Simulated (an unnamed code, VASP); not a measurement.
# Cross-check of B28P27 (start site: B_i (4-fold void)) between VASP and the unnamed code, part 2 of 2

Aim: how closely do two programs agree when they are given the same cell, functional and k mesh? Of the first pair: The structure shown is the start of the unnamed-code relaxation below; VASP solves that cell, so the two are compared at the walk's first step.

VASP 6.6.1 and the unnamed code.

So far. Step 3 (VASP: single point, r2SCAN, start cell, pair 1): The run ends at a pressure of -7.38 GPa, with forces up to 3.0 eV/Å.

## Step 6: VASP: single point, r2SCAN, relaxed atoms in a fixed cell, pair 2

Level of this step: r2SCAN, spin-polarised from a ferromagnetic start; plane waves and PAW (B, P) (VASP).

The same cell, functional and mesh now go to VASP, with its own data sets.

INCAR reads:

```
SYSTEM = B28P27
PREC = Accurate
ENCUT = 460
EDIFF = 1E-06
NELM = 200
ISMEAR = 0
SIGMA = 0.01
LREAL = Auto
ALGO = Normal
METAGGA = R2SCAN
LASPH = .TRUE.
NELECT = 216
NBANDS = 146
ISPIN = 2
MAGMOM = 0.02 0.02 0.02 0.02 0.02 0.02 0.02 0.02 0.02 0.02 0.02 0.02 0.02 0.02 0.02 0.02 0.02 0.02 0.01 0.01 0.01 0.01 0.01 0.01 0.01 0.01 0.01 0.28 0.01 0.01 0.01 0.01 0.01 0.01 0.01 0.01 0.01 0.01 0.01 0.01 0.01 0.01 0.01 0.01 0.01 0.01 0.01 0.03 0.01 0.01 0.01 0.01 0.01 0.02 0.03
LORBIT = 11
LWAVE = .FALSE.
LCHARG = .FALSE.
ISIF = 2
ISYM = 0
NUPDOWN = 2
GGA_COMPAT = .FALSE.
LMIXTAU = .TRUE.
```

POSCAR reads:

```
B28P27
1.0
    0.0000000000      6.8045562300      6.8045562300
    6.8045562300      0.0000000000      6.8045562300
    6.8045562300      6.8045562300      0.0000000000
B P
28 27
Direct
    0.0018360575      0.9989450371      0.0000719537
    0.0019077999      0.9988619911      0.3318780323
    0.0066565229      0.9973798707      0.6643726242
    0.0012982856      0.3326372487      0.9993867345
    0.0017679141      0.3330932080      0.3319788994
    0.0018004745      0.3332265575      0.6657851112
    0.0017242365      0.6651463948      0.9999955550
    0.0016414290      0.6656966737      0.3325494890
    0.0018344316      0.6650984005      0.6656823328
    0.3284212523      0.0004203478      0.0020804142
    0.3342465199      0.9998251944      0.3319936490
    0.3343122063      0.9998852208      0.6668184318
    0.3281921379      0.3353127061      0.0022211409
    0.3346771025      0.3330369253      0.3325398872
    0.3282958012      0.3353197591      0.6671818604
    0.3346722796      0.6656712261      0.9999355284
    0.3347922950      0.6655741829      0.3324012370
    0.3342670883      0.6649809398      0.6667961157
    0.6744001643      0.9980490385      0.9955815052
    0.6692926426      0.9996433905      0.3320574485
    0.6745223163      0.9982002273      0.6649147245
    0.6732991723      0.3329198836      0.9996966299
    0.6731259546      0.3330107813      0.3271746159
    0.6744956941      0.3286335634      0.6648322753
    0.6731157251      0.6603418488      0.9998362429
    0.6691898557      0.6651203978      0.3320858250
    0.6692780702      0.6651678011      0.6665153770
    0.6448690122      0.1185977661      0.7849763672
    0.2502963312      0.2500652100      0.2514317409
    0.2503706611      0.2500532970      0.5824632086
    0.2495846513      0.2504103305      0.9171127278
    0.2513064179      0.5832348292      0.2499934739
    0.2504413748      0.5845852769      0.5825140608
    0.2502836626      0.5846093336      0.9169146630
    0.2505224224      0.9157834556      0.2512813248
    0.2550899379      0.9151673874      0.5820959164
    0.2504425707      0.9157091303      0.9168569330
    0.5844815362      0.2491642672      0.2502054395
    0.5745173968      0.2575165261      0.5778271513
    0.5743725517      0.2573233709      0.9243188578
    0.5845747594      0.5834995080      0.2502251366
    0.5830115390      0.5837088101      0.5836997749
    0.5844601802      0.5834872509      0.9159048911
    0.5830269924      0.9168297971      0.2506292093
    0.5829279328      0.9169246500      0.5837201172
    0.5746762885      0.9112337875      0.9242313243
    0.9210351100      0.2487385560      0.2489609397
    0.9243393904      0.2478721662      0.5809496111
    0.9210419053      0.2486851060      0.9154110015
    0.9186849365      0.5831421261      0.2499588725
    0.9187282848      0.5831074560      0.5825619152
    0.9209879072      0.5822915692      0.9154601528
    0.9187839632      0.9158302195      0.2498481060
    0.9244126445      0.9141668726      0.5808877223
    0.9242672149      0.9141793550      0.9147641172
```

KPOINTS reads:

```
Points of the shifted mesh
8
Reciprocal
 0.2500000000  0.2500000000  0.2500000000 1
 0.2500000000  0.2500000000  0.7500000000 1
 0.2500000000  0.7500000000  0.2500000000 1
 0.2500000000  0.7500000000  0.7500000000 1
 0.7500000000  0.2500000000  0.2500000000 1
 0.7500000000  0.2500000000  0.7500000000 1
 0.7500000000  0.7500000000  0.2500000000 1
 0.7500000000  0.7500000000  0.7500000000 1
```

The projector-augmented-wave data sets are B and P (PBE family, release 64).

On the command line:

```
export OMP_NUM_THREADS=3
mpirun -np 1 vasp_std
```

What it wrote:

```text
[banner, memory and clock lines left out]
running    1 mpi-ranks, on    1 nodes
[...]
Offloading initialized ...    1 GPUs detected
[...]
[... a notice as in an earlier step ...]

 LDA part: xc-table for (None), standard interpolation
 POSCAR, INCAR and KPOINTS ok, starting setup
[...]
entering main loop
       N       E                     dE             d eps       ncg     rms          rms(c)
DAV:   1     0.495512874172E+03    0.49551E+03   -0.91483E+04  4672   0.124E+03
DAV:   2    -0.475292721348E+03   -0.97081E+03   -0.91772E+03  5642   0.222E+02
DAV:   3    -0.538575524839E+03   -0.63283E+02   -0.62309E+02  5760   0.533E+01
DAV:   4    -0.539926370476E+03   -0.13508E+01   -0.13408E+01  5832   0.836E+00
DAV:   5    -0.539961319342E+03   -0.34949E-01   -0.34848E-01  5776   0.121E+00BRMIX: very serious problems
 the old and the new charge density differ
 old charge density:   219.00000 new  216.00000
    0.416E+01
DAV:   6    -0.492982660008E+03    0.46979E+02   -0.25075E+01  5352   0.109E+01    0.251E+01
DAV:   7    -0.491881471793E+03    0.11012E+01   -0.89552E+00  5928   0.604E+00    0.503E+00
DAV:   8    -0.491823672216E+03    0.57800E-01   -0.68617E-01  5448   0.209E+00    0.286E+00
DAV:   9    -0.491832004928E+03   -0.83327E-02   -0.42681E-02  5776   0.518E-01    0.189E+00
[...]
DAV:  13    -0.491838223460E+03   -0.19338E-04   -0.48580E-05  5832   0.204E-02    0.662E-02
DAV:  14    -0.491838228777E+03   -0.53175E-05   -0.54523E-05  5728   0.222E-02    0.307E-02
DAV:  15    -0.491838229209E+03   -0.43216E-06   -0.97989E-06  5488   0.826E-03
   1 F= -.49183823E+03 E0= -.49183762E+03  d E =-.122091E-02  mag=     1.9999
```

Parts of OUTCAR (step 6):

```text
  FREE ENERGIE OF THE ION-ELECTRON SYSTEM (eV)
  ---------------------------------------------------
  free  energy   TOTEN  =      -491.8382292094 eV

  energy  without entropy=     -491.8370083025  energy(sigma->0) =     -491.83761876

 magnetization (x)
# of ion       s       p       d       tot
------------------------------------------
    1        0.002   0.020   0.000   0.022
    2        0.002   0.018   0.000   0.020
    3        0.006   0.018   0.000   0.024
    4        0.002   0.015   0.000   0.016
    5        0.002   0.019   0.000   0.021
    6        0.002   0.020   0.000   0.022
    7        0.002   0.018   0.000   0.020
    8        0.001   0.020   0.000   0.021
    9        0.002   0.018   0.000   0.019
   10        0.004   0.022   0.000   0.025
   11        0.002   0.018   0.000   0.021
   12        0.002   0.019   0.000   0.021
   13        0.004   0.021   0.000   0.025
[...]
--------------------------------------------------
tot          0.122   1.086   0.000   1.208

[... 1 part as in an earlier step ...]
```

The run ends at a pressure of -8.06 GPa, with forces up to 0.066 eV/Å.

## Step 7: Differences

What differs besides the data sets and the points named for the pairs above, as far as they apply: site moments are counted in spheres of each program's own size. Total energies have different zeros and are not compared.

The two programs side by side:

```tsv
quantity	unnamed code	VASP	difference
total moment, fixed by the input (μB)	2.00	2.00	0.00
moment on B28 (μB)	0.28	0.35	-0.07
```

The largest component of a force difference here is 64 meV/Å. The cell carries a charge of +3 e against a uniform background, so its pressure also hangs on how the neutralising background is counted, and in a defect's cell a gap may be the spacing between its levels.

## Step 8: What came out

```
r.m.s. force difference (single point, r2SCAN, start cell, pair 1)                    : 3.3 % of the r.m.s. force
r.m.s. force difference (single point, r2SCAN, relaxed atoms in a fixed cell, pair 2) : 21 meV/Å
```

What this shows: The r.m.s. force difference is 21 meV/Å (single point, r2SCAN, relaxed atoms in a fixed cell, pair 2), beyond the 12 meV/Å picked in this series as the mark of a large difference. What causes the difference of the single point, r2SCAN, start cell, pair 1 pair stays open here. What causes the difference of the single point, r2SCAN, relaxed atoms in a fixed cell, pair 2 pair stays open here. Such differences can come from data sets, numerical settings and the points named under the comparisons, not from the functional's error against experiment.

[Lines on the potential files, build, host, timing and source positions are cut from VASP's logs without a mark.]

[Logs are printed without paths, hosts, clocks, repeated set-up lines and the standing remarks that a program may print on its own settings, such as how far it seeks lower states.]

[Hosts, paths, dates, database ids (printed as entryN), source tags and the programs' standing remarks are cut or masked in the printed files.]

[VASP runs that did not converge can be left out without a line of their own.]
